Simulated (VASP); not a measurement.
# TaGa3 (I4/mmm) in VASP: notebook

Runs on TaGa3. Level: PBEsol. Tasks: single point.

All numbers are computed with VASP 6.6.1; they aren't measurements. Logs are shortened: lines on timing, memory, paths and dates and some standing lists are left out, and cuts for length are marked.

## 1. The cell of the first run

It takes space group I4/mmm (No. 139, tetragonal). The conventional cell has a = 3.821 Å, b = 3.821 Å, c = 8.762 Å, α = 90.00°, β = 90.00°, γ = 90.00°. Within 3.6 Å of Ta (site symmetry 4/mmm) lie 12 Ga at 2.70 to 2.91 Å. Ga (site symmetry -4m2) has 8 Ga at 2.70 to 2.91 Å and 4 Ta at 2.91 Å within 3.6 Å. Within 3.6 Å of Ga (site symmetry 4/mmm) lie 4 Ta at 2.70 Å and 8 Ga at 2.91 Å.

## 2. Single point, PBEsol (15.99 Å³/atom)

File INCAR:

```
SYSTEM = TaGa3
PREC = Accurate ; ENCUT = 520
EDIFF = 1E-6 ; ISMEAR = -1
SIGMA = 0.05 ; LREAL = .FALSE.
LASPH = .TRUE. ; NELM = 60
ALGO = Normal ; ISIF = 2
LWAVE = .FALSE. ; LCHARG = .TRUE.
GGA = PS ; LELF = .TRUE.
LVHAR = .TRUE. ; NBANDS = 33
```

File KPOINTS:

```
Automatic mesh
0
G
  14 14 14
  0 0 0
```

File POSCAR:

```
TaGa3
1.0
   -1.9105699028      1.9105699028      4.3808220320
    1.9105699028     -1.9105699028      4.3808220320
    1.9105699028      1.9105699028     -4.3808220320
Ta Ga
1 3
Direct
    0.0000000000      0.0000000000      0.0000000000
    0.7500000000      0.2500000000      0.5000000000
    0.2500000000      0.7500000000      0.5000000000
    0.5000000000      0.5000000000      0.0000000000
```

Potentials or basis: VASP PAW PBE potentials, release 64 (Ta_pv, Ga_d).

Launch:

```sh
> cat potpaw_PBE.64/Ta_pv/POTCAR potpaw_PBE.64/Ga_d/POTCAR > POTCAR
> mpirun -np 1 vasp_std > vasp.out
```

OUTCAR:

```text
SYSTEM = TaGa3
   PREC = Accurate
   ENCUT = 520
   EDIFF = 1E-6
   ISMEAR = -1
   LREAL = .FALSE.
   LASPH = .TRUE.
   NELM = 60
   ISIF = 2
   GGA = PS

 ion  position               nearest neighbor table
   1  0.000  0.000  0.000-   4 2.70   4 2.70   4 2.70   4 2.70   3 2.91   2 2.91   3 2.91   3 2.91
                             2 2.91   2 2.91   3 2.91   2 2.91
   2  0.750  0.250  0.500-   3 2.70   3 2.70   3 2.70   3 2.70   4 2.91   1 2.91   4 2.91   1 2.91
                             4 2.91   4 2.91   1 2.91   1 2.91
   3  0.250  0.750  0.500-   2 2.70   2 2.70   2 2.70   2 2.70   4 2.91   1 2.91   4 2.91   4 2.91
                             1 2.91   1 2.91   4 2.91   1 2.91
   4  0.500  0.500  0.000-   1 2.70   1 2.70   1 2.70   1 2.70   3 2.91   2 2.91   3 2.91   2 2.91
                             3 2.91   3 2.91   2 2.91   2 2.91

  LATTYP: Found a body centered tetragonal cell.
 ALAT       =     3.8211398056
 C/A-ratio  =     2.2929399367

  Lattice vectors:

 A1 = (  -1.9105699028,   1.9105699028,   4.3808220320)
 A2 = (   1.9105699028,  -1.9105699028,   4.3808220320)
 A3 = (   1.9105699028,   1.9105699028,  -4.3808220320)

Analysis of symmetry for initial positions (statically):
=====================================================================
 Subroutine PRICEL returns:
 Original cell was already a primitive cell.

 Routine SETGRP: Setting up the symmetry group for a
 body centered tetragonal supercell.

 Subroutine GETGRP returns: Found 16 space group operations
 (whereof 16 operations were pure point group operations)
 out of a pool of 16 trial point group operations.

The static configuration has the point symmetry D_4h.

Analysis of symmetry for dynamics (positions and initial velocities):
=====================================================================
 Subroutine PRICEL returns:
 Original cell was already a primitive cell.

 Routine SETGRP: Setting up the symmetry group for a
 body centered tetragonal supercell.

 Subroutine GETGRP returns: Found 16 space group operations
 (whereof 16 operations were pure point group operations)
 out of a pool of 16 trial point group operations.

The dynamic configuration has the point symmetry D_4h.

 Subroutine INISYM returns: Found 16 space group operations
 (whereof 16 operations are pure point group operations),
 and found     1 'primitive' translations

----------------------------------------------------------------------------------------

                                     Primitive cell
[... 90 lines left out ...]
   LNONCOLLINEAR =      F non collinear calculations
   LSORBIT =      F    spin-orbit coupling
   LASPH  =      T    aspherical Exc in radial PAW
   ENCUT  =  520.0 eV  38.22 Ry    6.18 a.u.   9.57  9.57  9.57*2*pi/ulx,y,z
   NELM   =     60;   NELMIN=  2; NELMDL= -5     # of ELM steps
   EDIFF  = 0.1E-05   stopping-criterion for ELM
   LREAL  =      F    real-space projection
   EDIFFG = 0.1E-04   stopping-criterion for IOM
   NSW    =      0    number of steps for IOM
   IBRION =     -1    ionic relax: 0-MD 1-quasi-New 2-CG
   NFREE  =      0    steps in history (QN), initial steepest desc. (CG)
   ISIF   =      2    stress and relaxation
   ISYM   =      2    0-nonsym 1-usesym 2-fastsym
   POTIM  = 0.5000    time-step for ionic-motion
   TEBEG  =    0.0;   TEEND  =   0.0 temperature during run
   PSTRESS=    0.0 pullay stress
   NELECT =      50.0000    total number of electrons
   NUPDOWN=      -1.0000    fix difference up-down
   EMIN   =  10.00;   EMAX   =-10.00  energy-range for DOS
   EFERMI =   0.00;   METHOD = LEGACY
   ISMEAR =    -1;   SIGMA  =   0.05  broadening in eV -4-tet -1-fermi 0-gaus
   EFERMI_NEDOS =   21; number of points for ismear=-14 and -15
   IALGO  =     38    algorithm
   IMIX   =      4    mixing-type and parameters
     AMIX     =   0.40;   BMIX     =  1.00
     AMIX_MAG =   1.60;   BMIX_MAG =  1.00
  volume/ion in A,a.u.               =      15.99       107.91
  Fermi-wavevector in a.u.,A,eV,Ry     =   1.508057  2.849814 30.942847  2.274235
  Thomas-Fermi vector in A             =   2.618561
   LORBIT       =      0    0 simple, 1 ext, 2 COOP (PROOUT), +10 PAW based schemes
   GGA     = PS    functional components
   LHFCALC =     F    Hartree Fock is set to
   AEXX    =    0.0000 exact exchange contribution
   IVDW    =     0    specifies the selected vdW correction
   LEPSILON=     F    determine dielectric tensor
   LRPA    =     F    only Hartree local field effects (RPA)
 non-spin polarized calculation
  energy-cutoff  :      520.00
  volume of cell :       63.96
 maximum number of plane-waves:      1737
 NGX is ok and might be reduce to    40
   NGX = 19   NGY = 19   NGZ = 19

 number of electron      49.9999988 magnetization

 Free energy of the ion-electron system (eV)
  ---------------------------------------------------
  ext. energy  EPLUGINS =         0.00000000
  ---------------------------------------------------
  free energy    TOTEN  =       -23.47717736 eV

  energy without entropy =      -23.46917285  energy(sigma->0) =      -23.47317511

 E-fermi :   7.3859     XC(G=0): -12.3840

 val. band max:        7.3821047366   @ k =  -0.3571   0.3571   0.0714
 cond. band min:       7.3869559902   @ k =   0.0714   0.0000   0.0000
 fundamental gap:      0.0048512537
 Fermi energy:         7.3859265567

 k-point     1 :       0.0000    0.0000    0.0000
  band No.  band energies     occupation
      1     -27.5473      2.00000
      2     -27.5473      2.00000
      3     -27.3610      2.00000
      4      -8.1819      2.00000
      5      -8.0884      2.00000
      6      -8.0484      2.00000
[... 853 lines left out ...]
     32      13.2929      0.00000
     33      13.7153      0.00000

 [... further k-points ...]
[... 5 lines left out ...]
  --------------------------------------------------------------------------------------
  -------------------------------------------------------------------------------------
  Total       -1.8557366     -1.8557366     -1.9617134      0.0000000      0.0000000      0.0000000
  in kB      -46.4820694    -46.4820694    -49.1365516      0.0000000      0.0000000      0.0000000
  external PRESSURE =     -47.3668968 kB  Pullay stress =       0.0000000 kB

 VOLUME and BASIS-vectors are now :
 -----------------------------------------------------------------------------
  energy-cutoff  :      520.00
  volume of cell :       63.96
      direct lattice vectors                 reciprocal lattice vectors
    -1.910569903  1.910569903  4.380822032     0.000000000  0.261702018  0.114133831
     1.910569903 -1.910569903  4.380822032     0.261702018  0.000000000  0.114133831
     1.910569903  1.910569903 -4.380822032     0.261702018  0.261702018  0.000000000

 POSITION                                       TOTAL-FORCE (eV/Angst)
 -----------------------------------------------------------------------------------
      0.00000      0.00000      0.00000        -0.000000     -0.000000     -0.000000
     -0.00000      1.91057      2.19041         0.000000     -0.000000     -0.000000
      1.91057     -0.00000      2.19041        -0.000000      0.000000      0.000000
      0.00000      0.00000      4.38082        -0.000000     -0.000000     -0.000000
 -----------------------------------------------------------------------------------
    total drift:                               -0.000000     -0.000000      0.000000

  FREE ENERGIE OF THE ION-ELECTRON SYSTEM (eV)
  ---------------------------------------------------
  free  energy   TOTEN  =       -23.4771773585 eV

  energy  without entropy=      -23.4691728537  energy(sigma->0) =      -23.47317511
```

OSZICAR:

```text
N       E                     dE             d eps       ncg     rms          rms(c)
DAV:   1     0.379377893216E+03    0.37938E+03   -0.24335E+04 17840   0.278E+03
DAV:   2     0.182552575330E+02   -0.36112E+03   -0.34934E+03 16568   0.546E+02
DAV:   3    -0.230143621111E+02   -0.41270E+02   -0.40404E+02 18993   0.150E+02
DAV:   4    -0.243165622965E+02   -0.13022E+01   -0.12908E+01 19646   0.284E+01
DAV:   5    -0.243481214673E+02   -0.31559E-01   -0.31522E-01 20974   0.423E+00    0.132E+01
DAV:   6    -0.236051929824E+02    0.74293E+00   -0.19832E+00 18512   0.987E+00    0.560E+00
DAV:   7    -0.235006944544E+02    0.10450E+00   -0.23731E-01 20860   0.557E+00    0.258E+00
DAV:   8    -0.234785526375E+02    0.22142E-01   -0.63766E-02 18809   0.385E+00    0.246E-01
DAV:   9    -0.234771625941E+02    0.13900E-02   -0.66400E-03 20027   0.199E+00    0.971E-02
DAV:  10    -0.234771812197E+02   -0.18626E-04   -0.20888E-03 19242   0.596E-01    0.400E-02
DAV:  11    -0.234771787328E+02    0.24868E-05   -0.40169E-04 18730   0.307E-01    0.108E-02
DAV:  12    -0.234771766682E+02    0.20646E-05   -0.35348E-05 20320   0.130E-01    0.487E-03
DAV:  13    -0.234771775064E+02   -0.83818E-06   -0.13166E-05 20843   0.618E-02    0.306E-03
DAV:  14    -0.234771773585E+02    0.14788E-06   -0.52906E-06 15797   0.371E-02
   1 F= -.23477177E+02 E0= -.23473175E+02  d E =-.800450E-02
```

stdout:

```text
POSCAR found type information on POSCAR TaGa
 POSCAR found :  2 types and       4 ions
 scaLAPACK will be used
 -----------------------------------------------------------------------------
|                                                                             |
|                                                                             |
|     You enforced a specific xc type in the INCAR file but a different       |
|     I HOPE YOU KNOW WHAT YOU ARE DOING!                                     |
|                                                                             |
 -----------------------------------------------------------------------------

 LDA part: xc-table for (Slater+PW92), standard interpolation
 POSCAR, INCAR and KPOINTS ok, starting setup
 FFT: planning ... GRIDC
 FFT: planning ... GRID_SOFT
 FFT: planning ... GRID
 WAVECAR not read
 entering main loop
```

Wall time 5.5 min (1 thread of AMD EPYC 9R45 (Zen 5), shared host); peak memory 0.53 GiB.

Results:

```
Free energy            : -23.4772 eV
Pressure               : -4.7 GPa
Band gap on the k mesh : zero (bands 25 and 26 overlap by 0.79 eV)
```

Levels at points of the mesh, in eV from the Fermi level:
```tsv
k point	band 22	band 23	band 24	band 25	band 26	band 27	band 28	band 29
(0.00, 0.00, 0.00)	-2.80	-2.45	-2.45	-0.53	0.51	1.32	1.32	3.27
(0.50, 0.00, 0.00)	-4.69	-2.62	-1.56	-0.44	1.14	2.05	2.13	2.84
(0.50, 0.50, 0.00)	-4.68	-3.82	-3.59	-2.43	1.42	1.66	1.72	2.79
(0.50, 0.50, 0.50)	-1.86	-1.86	-1.35	0.15	0.15	0.54	2.98	3.70
```

Caveat: the cell stands under tension; the PAW data sets were made with another functional, which shifts forces and pressure a little; spin-orbit coupling is left out, which moves the levels of the heavy elements.

## 3. Single point, PBEsol (14.74 Å³/atom)

This run uses another cell than the first one, of 14.74 Å³/atom.

File INCAR:

```
ALGO = Normal
EDIFF = 1E-7
ENCUT = 520
GGA = PS
ISIF = 2
ISMEAR = -1
LASPH = T
LCHARG = F
LREAL = F
LWAVE = F
NBANDS = 33
NELM = 100
PREC = Accurate
SIGMA = 0.05
```

File KPOINTS:

```
k-points
0
Gamma
  14 14 14
```

File POSCAR:

```
TaGa3
1.0
   -1.8592544343      1.8592544343      4.2631587451
    1.8592544343     -1.8592544343      4.2631587451
    1.8592544343      1.8592544343     -4.2631587451
Ta Ga
1 3
Direct
    0.0000000000      0.0000000000      0.0000000000
    0.7500000000      0.2500000000      0.5000000000
    0.2500000000      0.7500000000      0.5000000000
    0.5000000000      0.5000000000      0.0000000000
```

Potentials or basis: VASP PAW PBE potentials, release 64 (Ta_pv, Ga_d).

Launch:

```sh
> cat potpaw_PBE.64/Ta_pv/POTCAR potpaw_PBE.64/Ga_d/POTCAR > POTCAR
> mpirun -np 1 vasp_std > vasp.out
```

It took 13 min on 1 thread of Intel Xeon 8481C, shared host; peak memory 0.53 GiB.

It converged, with:

```yaml
Free_energy: -23.4536 eV
Pressure: 7.1 GPa
Band_gap_on_the_k_mesh: zero (bands 25 and 26 overlap by 0.80 eV)
```

Stress tensor (GPa, compression positive):
```
7.49 0.00 0.00
0.00 7.49 0.00
0.00 0.00 6.35
```

Levels at points of the mesh, in eV from the Fermi level:
```csv
k point,band 22,band 23,band 24,band 25,band 26,band 27,band 28,band 29
"(0.00, 0.00, 0.00)",-3.13,-2.74,-2.74,-0.22,0.57,1.40,1.40,3.35
"(0.50, 0.00, 0.00)",-4.79,-2.90,-1.78,-0.53,1.28,2.11,2.38,3.00
"(0.50, 0.50, 0.00)",-5.14,-4.06,-3.83,-2.72,1.67,1.83,1.95,2.91
"(0.50, 0.50, 0.50)",-2.06,-2.06,-1.47,0.12,0.12,0.61,3.61,3.98
```

Caveat: the cell stands under pressure; the PAW data sets were made with another functional, which shifts forces and pressure a little; spin-orbit coupling is left out, which moves the levels of the heavy elements.
